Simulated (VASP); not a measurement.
# ZrTi (P-6m2) in VASP: notebook

The runs below take ZrTi through single point, with r2SCAN+D3(BJ).

Everything below comes from runs of VASP 6.6.1. Logs are shortened: lines on timing, memory, paths and dates and some standing lists are left out, and cuts for length are marked.

## Step 1: The cell of the first run

The structure is hexagonal, space group P-6m2 (No. 187). Conventional cell: a = 3.109 Å, b = 3.109 Å, c = 4.920 Å, α = 90.00°, β = 90.00°, γ = 120.00°. Within 4.0 Å of Zr (site symmetry -6m2) lie 6 Ti at 3.05 Å and 6 Zr at 3.11 Å. Within 4.0 Å of Ti (site symmetry -6m2) lie 6 Zr at 3.05 Å and 6 Ti at 3.11 Å.

## Step 2: Single point, r2SCAN+D3(BJ)

Input file POSCAR:

```
ZrTi
1.0
    3.1089900000      0.0000000000      0.0000000000
   -1.5545000000      2.6924700000      0.0000000000
    0.0000000000      0.0000000000      4.9204700000
Zr Ti
1 1
Direct
    0.0000000000      0.0000000000      0.0000000000
    0.3333333333      0.6666666667      0.5000000000
```

Input file INCAR.step1:

```
ALGO = Normal
EDIFF = 1E-4
ENCUT = 520
GGA = PE
ISMEAR = -1
LASPH = T
LCHARG = F
LREAL = F
LWAVE = T
NBANDS = 19
NELM = 80
PREC = Accurate
SIGMA = 0.1
```

Input file INCAR.step2:

```
ALGO = Normal
EDIFF = 1E-6
ENCUT = 520
ISIF = 2
ISMEAR = -1
ISTART = 1
IVDW = 12
LASPH = T
LCHARG = F
LMIXTAU = T
LREAL = F
LWAVE = F
METAGGA = R2SCAN
NBANDS = 19
NELM = 80
PREC = Accurate
SIGMA = 0.1
VDW_A1 = 0.49484001
VDW_A2 = 5.73083694
VDW_S6 = 1.0
VDW_S8 = 0.78981345
```

Input file KPOINTS:

```
k-points
0
Gamma
  4 4 2
```

Potentials or basis: VASP PAW PBE potentials, release 64 (Zr_sv, Ti_sv).

On the command line:

```sh
$ cat potpaw_PBE.64/Zr_sv/POTCAR potpaw_PBE.64/Ti_sv/POTCAR > POTCAR
$ cp INCAR.step1 INCAR
$ mpirun -np 1 vasp_std > vasp.out
$ cp INCAR.step2 INCAR
$ mpirun -np 1 vasp_std > vasp.out
```

OUTCAR:

```text
EDIFF = 1E-6
   ENCUT = 520
   ISIF = 2
   ISMEAR = -1
   ISTART = 1
   IVDW = 12
   LASPH = T
   LREAL = F
   METAGGA = R2SCAN
   NELM = 80
   PREC = Accurate
 IVDW          = 12

 ion  position               nearest neighbor table
   1  0.000  0.000  0.000-   2 3.05   2 3.05   2 3.05   2 3.05   2 3.05   2 3.05
   2  0.333  0.667  0.500-   1 3.05   1 3.05   1 3.05   1 3.05   1 3.05   1 3.05

  LATTYP: Found a hexagonal cell.
 ALAT       =     3.1089900000
 C/A-ratio  =     1.5826586769

  Lattice vectors:

 A1 = (   3.1089900000,   0.0000000000,   0.0000000000)
 A2 = (  -1.5545000000,   2.6924700000,   0.0000000000)
 A3 = (   0.0000000000,   0.0000000000,   4.9204700000)

Analysis of symmetry for initial positions (statically):
=====================================================================
 Subroutine PRICEL returns:
 Original cell was already a primitive cell.

 Routine SETGRP: Setting up the symmetry group for a
 hexagonal supercell.

 Subroutine GETGRP returns: Found 12 space group operations
 (whereof 12 operations were pure point group operations)
 out of a pool of 24 trial point group operations.

The static configuration has the point symmetry D_3h.

Analysis of symmetry for dynamics (positions and initial velocities):
=====================================================================
 Subroutine PRICEL returns:
 Original cell was already a primitive cell.

 Routine SETGRP: Setting up the symmetry group for a
 hexagonal supercell.

 Subroutine GETGRP returns: Found 12 space group operations
 (whereof 12 operations were pure point group operations)
 out of a pool of 24 trial point group operations.

The dynamic configuration has the point symmetry D_3h.

 Subroutine INISYM returns: Found 12 space group operations
 (whereof 12 operations are pure point group operations),
 and found     1 'primitive' translations

----------------------------------------------------------------------------------------

                                     Primitive cell

  volume of cell :      41.1886

  direct lattice vectors                    reciprocal lattice vectors
     3.108990000  0.000000000  0.000000000     0.321647866  0.185703688  0.000000000
    -1.554500000  2.692470000  0.000000000     0.000000000  0.371406181  0.000000000
[... 61 lines left out ...]
   ICHARG =      0    charge: 1-file 2-atom 10-const
   ISPIN  =      1    spin polarized calculation?
   LNONCOLLINEAR =      F non collinear calculations
   LSORBIT =      F    spin-orbit coupling
   LASPH  =      T    aspherical Exc in radial PAW
   ENCUT  =  520.0 eV  38.22 Ry    6.18 a.u.   5.78  5.78  9.15*2*pi/ulx,y,z
   NELM   =     80;   NELMIN=  2; NELMDL=  0     # of ELM steps
   EDIFF  = 0.1E-05   stopping-criterion for ELM
   LREAL  =      F    real-space projection
   EDIFFG = 0.1E-04   stopping-criterion for IOM
   NSW    =      0    number of steps for IOM
   IBRION =     -1    ionic relax: 0-MD 1-quasi-New 2-CG
   NFREE  =      0    steps in history (QN), initial steepest desc. (CG)
   ISIF   =      2    stress and relaxation
   ISYM   =      2    0-nonsym 1-usesym 2-fastsym
   POTIM  = 0.5000    time-step for ionic-motion
   TEBEG  =    0.0;   TEEND  =   0.0 temperature during run
   PSTRESS=    0.0 pullay stress
   NELECT =      24.0000    total number of electrons
   NUPDOWN=      -1.0000    fix difference up-down
   EMIN   =  10.00;   EMAX   =-10.00  energy-range for DOS
   EFERMI =   0.00;   METHOD = LEGACY
   ISMEAR =    -1;   SIGMA  =   0.10  broadening in eV -4-tet -1-fermi 0-gaus
   EFERMI_NEDOS =   21; number of points for ismear=-14 and -15
   IALGO  =     38    algorithm
   IMIX   =      4    mixing-type and parameters
     AMIX     =   0.40;   BMIX     =  1.00
     AMIX_MAG =   1.60;   BMIX_MAG =  1.00
  volume/ion in A,a.u.               =      20.59       138.98
  Fermi-wavevector in a.u.,A,eV,Ry     =   1.367371  2.583956 25.438854  1.869703
  Thomas-Fermi vector in A             =   2.493429
   LORBIT       =      0    0 simple, 1 ext, 2 COOP (PROOUT), +10 PAW based schemes
   METAGGA = R2SCAN    functional components
   LHFCALC =     F    Hartree Fock is set to
   AEXX    =    0.0000 exact exchange contribution
   IVDW    =    12    specifies the selected vdW correction
   LEPSILON=     F    determine dielectric tensor
   LRPA    =     F    only Hartree local field effects (RPA)
 non-spin polarized calculation
  energy-cutoff  :      520.00
  volume of cell :       41.19
 maximum number of plane-waves:      1132
 NGX is ok and might be reduce to    24
   NGX = 11   NGY = 11   NGZ = 19

 number of electron      24.0000001 magnetization

 Free energy of the ion-electron system (eV)
  ---------------------------------------------------
  ext. energy  EPLUGINS =         0.00000000
  ---------------------------------------------------
  free energy    TOTEN  =       -35.53287403 eV

  energy without entropy =      -35.47613343  energy(sigma->0) =      -35.50450373

 E-fermi :   8.3551     XC(G=0): -12.0748

 val. band max:        8.2341276550   @ k =   0.2500   0.2500   0.5000
 cond. band min:       8.6201947608   @ k =   0.0000   0.0000   0.5000
 fundamental gap:      0.3860671057
 Fermi energy:         8.3550907005

 k-point     1 :       0.0000    0.0000    0.0000
  band No.  band energies     occupation
      1     -50.8099      2.00000
      2     -41.6989      2.00000
      3     -26.0726      2.00000
      4     -25.8267      2.00000
      5     -25.8267      2.00000
      6     -19.1131      2.00000
[... 153 lines left out ...]
      6     -19.3309      2.00000
[... 11 lines left out ...]
     18      13.0006      0.00000
     19      13.3095      0.00000

------------------------ aborting loop because EDIFF is reached ----------------------------------------

 Edisp (eV)   -0.52255

 E8    (eV) :    -0.2099

  FORCE on cell =-STRESS in cart. coord.  units (eV):
  Direction    XX          YY          ZZ          XY          YZ          ZX
  --------------------------------------------------------------------------------------
  -------------------------------------------------------------------------------------
  Total      -0.51990    -0.51990    -0.83524     0.00000     0.00000    -0.00000
  in kB     -20.22335   -20.22343   -32.48956     0.00004     0.00000    -0.00000
  external pressure =      -24.31 kB  Pullay stress =        0.00 kB

 VOLUME and BASIS-vectors are now :
 -----------------------------------------------------------------------------
  energy-cutoff  :      520.00
  volume of cell :       41.19
      direct lattice vectors                 reciprocal lattice vectors
     3.108990000  0.000000000  0.000000000     0.321647866  0.185703688  0.000000000
    -1.554500000  2.692470000  0.000000000     0.000000000  0.371406181  0.000000000
     0.000000000  0.000000000  4.920470000     0.000000000  0.000000000  0.203232618

 POSITION                                       TOTAL-FORCE (eV/Angst)
 -----------------------------------------------------------------------------------
      0.00000      0.00000      0.00000        -0.000000      0.000000      0.000000
     -0.00000      1.79498      2.46023         0.000000     -0.000000      0.000000
 -----------------------------------------------------------------------------------
    total drift:                               -0.000015     -0.000018     -0.000000

  FREE ENERGIE OF THE ION-ELECTRON SYSTEM (eV)
  ---------------------------------------------------
  free  energy   TOTEN  =       -36.0554223492 eV

  energy  without entropy=      -35.9986817476  energy(sigma->0) =      -36.02705205
```

OSZICAR.step1:

```text
N       E                     dE             d eps       ncg     rms          rms(c)
DAV:   1     0.260758533598E+03    0.26076E+03   -0.12803E+04   304   0.143E+03
DAV:   2     0.501820664290E+01   -0.25574E+03   -0.25063E+03   310   0.418E+02
DAV:   3    -0.171705816343E+02   -0.22189E+02   -0.21637E+02   561   0.102E+02
DAV:   4    -0.180397665491E+02   -0.86918E+00   -0.86724E+00   353   0.198E+01
DAV:   5    -0.180805304595E+02   -0.40764E-01   -0.40755E-01   444   0.320E+00    0.149E+01
DAV:   6    -0.184151257260E+02   -0.33460E+00   -0.35133E+01   365   0.291E+01    0.112E+01
DAV:   7    -0.164691842497E+02    0.19459E+01   -0.25724E+01   400   0.194E+01    0.538E+00
DAV:   8    -0.161946192479E+02    0.27457E+00   -0.17154E+00   376   0.836E+00    0.117E+00
DAV:   9    -0.162000690252E+02   -0.54498E-02   -0.10650E-01   391   0.207E+00    0.537E-01
DAV:  10    -0.162004659409E+02   -0.39692E-03   -0.12745E-02   381   0.896E-01    0.161E-01
DAV:  11    -0.162004541226E+02    0.11818E-04   -0.45302E-03   401   0.418E-01    0.956E-02
DAV:  12    -0.162003361531E+02    0.11797E-03   -0.54038E-04   274   0.111E-01    0.502E-02
DAV:  13    -0.162003173210E+02    0.18832E-04   -0.77745E-05   175   0.783E-02
   1 F= -.16200317E+02 E0= -.16165399E+02  d E =-.698372E-01
```

It took 1.7 min on 1 thread of AMD EPYC 7R13, shared host; peak memory 0.15 GiB.

Results:

```
Free energy                : -36.0554 eV
Pressure                   : -2.4 GPa
Band gap on the k mesh     : zero (bands 12 and 13 overlap by 1.19 eV)
Dispersion energy per atom : -0.261 eV
```

Stress tensor (GPa, compression positive):
```
-2.02  0.00  0.00
 0.00 -2.02  0.00
 0.00  0.00 -3.25
```

Caveat: the k points lie up to 0.64 Å⁻¹ apart, too coarse for converged energies and pressures of a metal; three body term missing; the PAW data sets were made with another functional, which shifts forces and pressure a little.

## Step 3: Single point, r2SCAN+D3(BJ)

POSCAR is that of step 2.

Input file INCAR.step1:

```
PREC = Accurate ; ENCUT = 520
ISMEAR = -1 ; SIGMA = 0.1
LREAL = F ; LASPH = T
NELM = 80 ; NBANDS = 19
GGA = PE ; ALGO = Normal
EDIFF = 1E-4 ; LWAVE = T
LCHARG = F
```

Input file INCAR.step2:

```
PREC = Accurate ; ENCUT = 520
EDIFF = 1E-6 ; ISMEAR = -1
SIGMA = 0.1 ; LREAL = F
LASPH = T ; NELM = 80
ALGO = Normal ; ISIF = 2
LWAVE = F ; LCHARG = T
METAGGA = R2SCAN ; LMIXTAU = T
IVDW = 12 ; VDW_S6 = 1.0
VDW_S8 = 0.78981345 ; VDW_A1 = 0.49484001
VDW_A2 = 5.73083694 ; LELF = T
LVHAR = T ; NBANDS = 19
ISTART = 1
```

Input file KPOINTS:

```
regular mesh
0
Gamma
  8 8 5
```

Potentials or basis: VASP PAW PBE potentials, release 64 (Zr_sv, Ti_sv).

On the command line:

```sh
$ cat potpaw_PBE.64/Zr_sv/POTCAR potpaw_PBE.64/Ti_sv/POTCAR > POTCAR
$ cp INCAR.step1 INCAR
$ mpirun -np 1 vasp_std > vasp.out
$ cp INCAR.step2 INCAR
$ mpirun -np 1 vasp_std > vasp.out
```

Wall time 4.8 min (1 thread of AMD EPYC 7R13, shared host); peak memory 0.16 GiB.

The run converged. Its results:

```yaml
Free_energy: -36.0861 eV
Pressure: -2.3 GPa
Band_gap_on_the_k_mesh: zero (bands 12 and 13 overlap by 1.09 eV)
Dispersion_energy_per_atom: -0.261 eV
```

Stress tensor (GPa, compression positive):
```
-2.16  0.00  0.00
 0.00 -2.16  0.00
 0.00  0.00 -2.63
```

Levels at points of the mesh, in eV from the Fermi level:
```csv
k point,band 9,band 10,band 11,band 12,band 13,band 14,band 15,band 16
"(0.00, 0.00, 0.00)",-6.19,-2.97,0.86,0.86,0.89,1.02,1.66,1.66
"(0.50, 0.00, 0.00)",-2.84,-2.13,-2.08,-0.60,0.62,0.77,1.36,3.02
```

Caveat: three body term missing; the PAW data sets were made with another functional, which shifts forces and pressure a little.
